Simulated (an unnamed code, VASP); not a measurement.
## BiTeI: VASP beside the unnamed code

Wanted: the spread between two codes on one cell, functional and k mesh. The cell is taken from a series of VASP runs on this material, whose earlier steps may have relaxed, scaled or displaced it; both programs get it as it stands.

Program: the unnamed code. Level of theory: plane waves, with VASP 6.6.1 beside it; band structure at HSE06. Results are calculated unless marked as measured.

## (1) Starting point

It takes space group P3m1 (No. 156, trigonal). Conventional cell: a = 4.339 Å, b = 4.339 Å, c = 6.854 Å, α = 90.00°, β = 90.00°, γ = 120.00°. Bi has 3 Te at 2.98 Å and 3 I at 3.20 Å nearest. Nearest to I lie 3 Bi at 3.20 Å. Nearest to Te lie 3 Bi at 2.98 Å. Farther neighbours and most contacts between anions are not listed.

## (2) the unnamed code: band structure, HSE06

The unnamed code runs on its default PAW (the set named soft_2) files.

The same path points are solved in both programs, so levels can be compared one by one.

Contents of input.yaml:

```yaml
crystal:
  lattice:
    - [4.3391000738, 0.0, 0.0]
    - [-2.1695500369, 3.7577708935, 0.0]
    - [0.0, 0.0, 6.854]
  atoms:
    - { symbol: Bi, position: [0.0, 0.0, 0.92133509] }
    - { symbol: I, position: [0.3333333333, 0.6666666667, 0.21108586] }
    - { symbol: Te, position: [0.6666666667, 0.3333333333, 0.68687904] }
hamiltonian:
  xc: { exchange: pbe, correlation: pbe, exx: { coeff: 0.25, omega: 0.2 } }
  pseudopotentials: { kind: paw }
kpoints:
  mp_grid: { grid: [4, 4, 2] }
  band_path:
    path:
      - [0.0, 0.0, 0.0]
      - [0.44444, 0.0, 0.0]
      - [0.38889, 0.22222, 0.0]
      - [0.18519, 0.18519, 0.0]
      - [0.0, 0.0, 0.11111]
      - [0.0, 0.0, 0.5]
      - [0.44444, 0.0, 0.5]
      - [0.38889, 0.22222, 0.5]
      - [0.18519, 0.18519, 0.5]
      - [0.03704, 0.03704, 0.5]
      - [0.5, 0.0, 0.38889]
      - [0.33333, 0.33333, 0.0]
      - [0.33333, 0.33333, 0.5]
    npoints: 1
scf:
  occupations: { method: gaussian, width: 0.03 }
  n_extra_bands: 7
output:
  forces: true
  stress: true
  eigenvalues: true
```

The run is started by

```sh
$ dft run input.yaml --threads 4 --pin off --max-ram 9216MiB --backend cpu --events-out ev --progress --plain --runs-dir out
```

Numbers of over 12 decimals in the logs are rounded to 6 here.

What it wrote:

```text
Warning: output.stress: scf.convergence.dr2_threshold = 1e-7 eV (the SCF's general default) is looser than the 3e-10 eV advised for a printed stress (1e-10 eV for each atom of the cell: 3). What an SCF threshold leaves in a stress goes as its square root, and in the free energy as the threshold itself, and one threshold admits the most on a small cell: [figures from the program's tests cut] Set scf.convergence.dr2_threshold to 3e-10 eV or tighter. The threshold is an SCF's pass mark: one that does not reach it within its budget of iterations ends unconverged, or closes short of it on a stop that the run arms, and scf.convergence.dr2_threshold's page says what that costs each kind of run
Warning: output.stress: scf.exx.energy_threshold = 1e-6 eV is looser than the 3e-8 eV advised for a stress under a hybrid functional (1e-8 eV for each atom of the cell: 3). Every SCF of the exchange loop can meet its threshold on dr2 while the loop round them stops early: no threshold on dr2 bounds what that leaves in the stress. Set scf.exx.energy_threshold to 3e-8 eV or tighter. The threshold is the loop's pass mark: a loop that does not reach it within its budget of cycles ends unconverged, and scf.exx.energy_threshold's page has the law
scf.n_extra_bands = 7 over 24 filled bands (N_el = 48.0): the run solves 31 bands
Engine: dft, aarch64-unknown-linux-gnu
Pseudopotentials: kind: paw
Pseudopotential: Bi, paw, valence charge 15, recommended cutoff 420 eV (normal), Bi.paw
Pseudopotential: I, paw, valence charge 17, recommended cutoff 420 eV (normal), I.paw
Pseudopotential: Te, paw, valence charge 16, recommended cutoff 420 eV (normal), Te.paw
Functional definition: unnamed
  parameter a_1 = 0.25
  parameter omega_1 = 0.2/angstrom
  exchange = pbe_x + (-a_1)*pbe_x_sr(omega_1) + a_1*exact_x_sr(omega_1)
  correlation = pbe_c
Crystal: 3 atoms, lattice volume = 111.757 Å³
Basis set: ecut = 420 eV, 2213 PW (Γ), exchange–correlation on 60×60×96 points (8 copies of the dense FFT grid, shifted against one another)
Bands: 31, of which v1, the nominal top of the filled ones, is band 24 counted from 1 (23 counted from 0)
Symmetry: 6 space group operations
Space group: P3m1 (ITA 156), of the structure as read, at distance tolerance 4.8e-5 Å
k-points: 8 of 32 (time reversal used)
Non-local potential: Bi, projectors of the file, l = 0: 2, l = 1: 2, l = 2: 2, l = 3: 2
Non-local potential: I, projectors of the file, l = 0: 2, l = 1: 2, l = 2: 2, l = 3: 2
Non-local potential: Te, projectors of the file, l = 0: 2, l = 1: 2, l = 2: 2, l = 3: 2
PAW form: soft (Blöchl's): semilocal exchange-correlation on the pseudo side does not see the compensation charge
PAW frozen core: Bi, regenerated for the run's functional, and the local potential with it (the file was generated under x = pbe(κ = 0.804, μ = 0.219515), c = pbe(β = 0.066725))
PAW frozen core: I, regenerated for the run's functional, and the local potential with it (the file was generated under x = pbe(κ = 0.804, μ = 0.219515), c = pbe(β = 0.066725))
PAW frozen core: Te, regenerated for the run's functional, and the local potential with it (the file was generated under x = pbe(κ = 0.804, μ = 0.219515), c = pbe(β = 0.066725))
PAW one-centre angular grid: Bi, 590 points (default); XC on 64 Gauss nodes
PAW one-centre angular grid: I, 590 points (default); XC on 96 Gauss nodes
PAW one-centre angular grid: Te, 590 points (default); XC on 64 Gauss nodes
Initial density: superposition of atomic densities (neutral atoms: chi_scale 0, normalization atom), corrected by the library's trained network
Initial wavefunctions: pseudopotential atomic-orbital guess
Functional: x = pbe(κ = 0.804, μ = 0.219515), c = pbe(β = 0.066725), warm-up for x = pbe(κ = 0.804, μ = 0.219515) + 0.25 (exact − pbe) at short range (hse, ω = 0.2 Å⁻¹), c = pbe(β = 0.066725)
SCF iter   1: F=—  HF=-26890.391584 eV  |F-HF|=—  |Δ(HF+E_count)|=         —  Δρ=1.02e-3  dr2=8.90e-4  ethr=1.77e-3  ⟨swp⟩=15.6  Hψ=1196  notcnv=1
preconditioner: auto → none  [insulator: Δε(μ)=1.295 eV  Ē_g=10.241 eV  σ=0.030 eV  W_gap=1.00  n_scr=22 (ndim 8)  ℏωp=14.9 eV  f_vac=0.069  D(μ)=0.00/eV (n_scr^D=0)]
SCF iter   2: F=—  HF=-26890.393461 eV  |F-HF|=—  |Δ(HF+E_count)|=   1.88e-3  Δρ=4.82e-4  dr2=2.34e-4  ethr=1.85e-6  ⟨swp⟩=5.0  Hψ=892  notcnv=0  defer=4
SCF iter   3: F=—  HF=-26890.393675 eV  |F-HF|=—  |Δ(HF+E_count)|=   2.14e-4  Δρ=2.94e-4  dr2=1.85e-4  ethr=4.88e-7  ⟨swp⟩=3.6  Hψ=510  notcnv=0  defer=2
SCF iter   4: F=-26890.393711 eV  HF=-26890.393711 eV  |F-HF|=1.25e-7  |Δ(HF+E_count)|=   3.60e-5  Δρ=1.22e-4  dr2=2.68e-5  ethr=3.85e-7  ⟨swp⟩=3.4  Hψ=486  notcnv=0  defer=2
SCF 1 stopped early in 4 iterations: F = -26890.393711 eV  dr2 = 2.68e-5
  greatest PAW one-centre occupation: 0.999 electrons in one spin orbital (limit 2), on the I atom at site 1 (counted from 0), in its partial waves of l = 2
Initial density: handed on by an earlier stage of this run
Initial wavefunctions: those handed on with the density
Functional: x = pbe(κ = 0.804, μ = 0.219515) + 0.25 (exact − pbe) at short range (hse, ω = 0.2 Å⁻¹), c = pbe(β = 0.066725)
Exchange kernel: α = 0.2500, screened, ω = 0.2000 Å⁻¹, Wigner–Seitz truncation, v(0) = 1107.0261 eV·Å³, q-mesh 4×4×2, nearest image of the exchange supercell L = 13.71 Å, pair-density grid 20×20×30, without the augmentation charges, whose exchange is taken in its separable form by FFT convolution over the k-point mesh (sized by the pseudopotential files, 27×27×48 at the most), smooth part of the exact exchange by density-matrix convolution
Frozen-core exchange: fock
SCF iter   1: F=—  HF=-26903.272150 eV  |F-HF|=—  |Δ(HF+E_count)|=         —  Δρ=3.77e-3  dr2=2.48e-2  ethr=5.58e-7  ⟨swp⟩=11.2  Hψ=1262  notcnv=0
preconditioner: auto → none  [insulator: Δε(μ)=1.773 eV  Ē_g=11.467 eV  σ=0.030 eV  W_gap=1.00  n_scr=22 (ndim 8)  ℏωp=14.9 eV  f_vac=0.069  D(μ)=0.00/eV (n_scr^D=0)]
SCF iter   2: F=—  HF=-26903.267621 eV  |F-HF|=—  |Δ(HF+E_count)|=   4.53e-3  Δρ=1.76e-3  dr2=1.03e-2  ethr=5.58e-7  ⟨swp⟩=5.0  Hψ=998  notcnv=0
SCF iter   3: F=—  HF=-26903.265774 eV  |F-HF|=—  |Δ(HF+E_count)|=   1.85e-3  Δρ=9.41e-4  dr2=1.93e-3  ethr=5.58e-7  ⟨swp⟩=4.2  Hψ=858  notcnv=0
SCF iter   4: F=—  HF=-26903.273140 eV  |F-HF|=—  |Δ(HF+E_count)|=   7.37e-3  Δρ=8.05e-4  dr2=7.94e-4  ethr=5.58e-7  ⟨swp⟩=4.2  Hψ=779  notcnv=0
SCF iter   5: F=—  HF=-26903.272954 eV  |F-HF|=—  |Δ(HF+E_count)|=   1.85e-4  Δρ=2.32e-4  dr2=6.59e-5  ethr=5.58e-7  ⟨swp⟩=3.0  Hψ=540  notcnv=0
SCF iter   6: F=—  HF=-26903.273066 eV  |F-HF|=—  |Δ(HF+E_count)|=   1.12e-4  Δρ=1.32e-4  dr2=2.49e-5  ethr=1.10e-7  ⟨swp⟩=4.1  Hψ=555  notcnv=0
iter 7 solved again at ethr=3.10e-9 eV; its pass at ethr=4.95e-8 eV (dr2=1.49e-6 eV) is discarded
SCF iter   7: F=-26903.273061 eV  HF=-26903.273062 eV  |F-HF|=9.48e-7  |Δ(HF+E_count)|=   4.25e-6  Δρ=3.12e-5  dr2=2.53e-6  ethr=3.10e-9  ⟨swp⟩=4.0  Hψ=1051  notcnv=0  defer=7
SCF 2 stopped early in 7 iterations: F = -26903.273061 eV  dr2 = 2.53e-6
  Residual-converged pass: ⟨swp⟩=4.0  Hψ=733  notcnv=0  max |occ|·‖R‖ = 4.3e-6 eV (tolerance 6.7e-6 eV)  dr2=2.47e-6  dr2_onsite=1.09e-7  max |Δocc| = 0.0e0
hybrid outer 1: dexx = +8.205e-3 eV, tail = 6.51e-5 eV
Exchange kernel: α = 0.2500, screened, ω = 0.2000 Å⁻¹, Wigner–Seitz truncation, v(0) = 1107.0261 eV·Å³, q-mesh 4×4×2, nearest image of the exchange supercell L = 13.71 Å, pair-density grid 20×20×30, without the augmentation charges, whose exchange is taken in its separable form by FFT convolution over the k-point mesh (sized by the pseudopotential files, 27×27×48 at the most), smooth part of the exact exchange by density-matrix convolution
Frozen-core exchange: fock
SCF iter   1: F=—  HF=-26903.272878 eV  |F-HF|=—  |Δ(HF+E_count)|=         —  Δρ=2.88e-5  dr2=1.30e-6  ethr=6.78e-7  ⟨swp⟩=5.1  Hψ=539  notcnv=0
preconditioner: auto → none  [insulator: Δε(μ)=1.781 eV  Ē_g=11.463 eV  σ=0.030 eV  W_gap=1.00  n_scr=22 (ndim 8)  ℏωp=14.9 eV  f_vac=0.071  D(μ)=0.00/eV (n_scr^D=0)]
SCF iter   2: F=—  HF=-26903.272878 eV  |F-HF|=—  |Δ(HF+E_count)|=   1.92e-7  Δρ=1.36e-5  dr2=2.09e-7  ethr=2.54e-9  ⟨swp⟩=4.0  Hψ=680  notcnv=0
SCF iter   3: F=—  HF=-26903.272879 eV  |F-HF|=—  |Δ(HF+E_count)|=   3.82e-7  Δρ=6.66e-6  dr2=4.44e-8  ethr=2.85e-10  ⟨swp⟩=4.8  Hψ=639  notcnv=0  defer=4
SCF iter   4: F=—  HF=-26903.272879 eV  |F-HF|=—  |Δ(HF+E_count)|=   4.57e-9  Δρ=2.43e-6  dr2=4.64e-9  ethr=7.40e-11  ⟨swp⟩=3.4  Hψ=500  notcnv=0  defer=3
SCF iter   5: F=—  HF=-26903.272879 eV  |F-HF|=—  |Δ(HF+E_count)|=   7.35e-9  Δρ=9.62e-7  dr2=2.75e-9  ethr=6.68e-12  ⟨swp⟩=5.0  Hψ=655  notcnv=0  defer=4
SCF iter   6: F=-26903.272879 eV  HF=-26903.272879 eV  |F-HF|=5.09e-11  |Δ(HF+E_count)|=  5.42e-10  Δρ=2.34e-7  dr2=7.43e-11  ethr=5.07e-12  ⟨swp⟩=3.2  Hψ=472  notcnv=0  defer=2
SCF 3 converged in 6 iterations: F = -26903.272879 eV  dr2 = 7.43e-11
  Residual-converged pass: ⟨swp⟩=4.0  Hψ=665  notcnv=0  max |occ|·‖R‖ = 4.8e-7 eV (tolerance 5.4e-7 eV)  dr2=8.10e-11  dr2_onsite=1.20e-11  max |Δocc| = 0.0e0
hybrid outer 2: dexx = +4.468e-7 eV, tail = 1.05e-8 eV, Δε = 2.93e-3 eV (about 6.99e-5 eV left of the loop's levels), ΔF = 8.29e-3 eV/Å (tail 9.39e-4)
NSCF: frozen V_eff on 13 k-points
hybrid SCF converged: 2 outer / 13 inner (+4 warm-up), last move |dexx| = 4.47e-7 eV, tail = 1.05e-8 eV
Stability not checked: this state was not tested for a lower state beside it, because the functional holds exact exchange (a hybrid, or Hartree-Fock), whose exchange loop this test does not read (fock_operator; see scf.lower_state_search)
Free energy (F): -26903.272879 eV
Frozen-core exchange: fock
Harris-Foulkes:  -26903.272879 eV  (|F-HF|=5.09e-11)
Internal energy: -26903.272879 eV  (E = F + TS)
E sigma→0 (E₀):  -26903.272879 eV
Fermi energy:    7.695657 eV
--- Per-component energies (eV) ---
  E_band       = -871.370564
  E_kinetic    = 670.128377
  E_local      = -5122.596833  (includes V_loc(G=0)·N_el)
  E_nonlocal   = 160.341154
  E_hartree    = 2490.058239
  E_xc         = -325.439107
  E_vxc        = -302.753106  (∫ρ·V_xc dr)
  E_exx        = -131.048082  (= α·E_x^exact, valence–valence)
  E_paw        = -20102.851552  (= ΣΔE_a)
  E_vpaw       = -994.510089  (= ΣTr[D̂ρ^β])
  E_aug_tail   = -0.000628  (compensation charges beyond the density's cutoff)
  E_ewald      = -4541.479015
  E_core_change = -0.385433  (= ΣΔE_core)
  E_smearing   = -0.000000  (= −TS)
  E_closure    = 0.000000  (closes the sum)
  Σ components = -26903.272879   (vs F -26903.272879, Δ=3.64e-12)
--- Forces (eV/Å), atoms counted from 1 ---
  atom   1  Bi     0.00000000    -0.00000000     0.09726236
  atom   2  I      0.00000000    -0.00000000     0.43125288
  atom   3  Te    -0.00000000     0.00000000    -0.52825924
  max |Σ_I F_I| component: 2.56e-4 eV/Å
--- Stress (GPa, compression-positive) ---
        2.576203       0.000000      -0.000000
        0.000000       2.576203      -0.000000
       -0.000000       0.000000       3.495971
  P = ⅓ Tr σ = 2.8828 GPa (28.828 kbar)
--- Band table (eV; the first three rows and the last of 8) ---
  k-point 0: bands = [... 20 lower, 5.1445, 5.8081, 5.8081, 6.2120, 8.8577, 9.5974, 9.5974, 13.6655, ... 3 higher]
  k-point 1: bands = [... 20 lower, 5.0666, 5.9752, 5.9752, 6.8050, 8.5864, 9.3368, 9.3368, 13.4319, ... 3 higher]
  k-point 2: bands = [... 20 lower, 4.1843, 5.7710, 5.9222, 6.5226, 9.2582, 10.1746, 10.6324, 12.6420, ... 3 higher]
  k-point 7: bands = [... 20 lower, 3.4598, 5.3927, 5.6672, 6.5151, 9.8572, 10.7327, 10.7745, 13.2987, ... 3 higher]
```

Wall time 53 s (4 threads of Arm Neoverse V1, shared host); peak memory 1.3 GiB.

Reading the cycles: dr2 is the Hartree energy of the density residual (eV), the measure of convergence; HF is the Harris–Foulkes estimate of the energy, which meets the free energy F at convergence.

(Continued in part 2 of 2.)

[Lines on the potential files, build, host, timing and source positions are cut from VASP's logs without a mark.]

[Logs are printed without paths, hosts, clocks, repeated set-up lines and the standing remarks that a program may print on its own settings, such as how far it seeks lower states.]

[Hosts, paths, dates, database ids (printed as entryN), source tags and the programs' standing remarks are cut or masked in the printed files.]
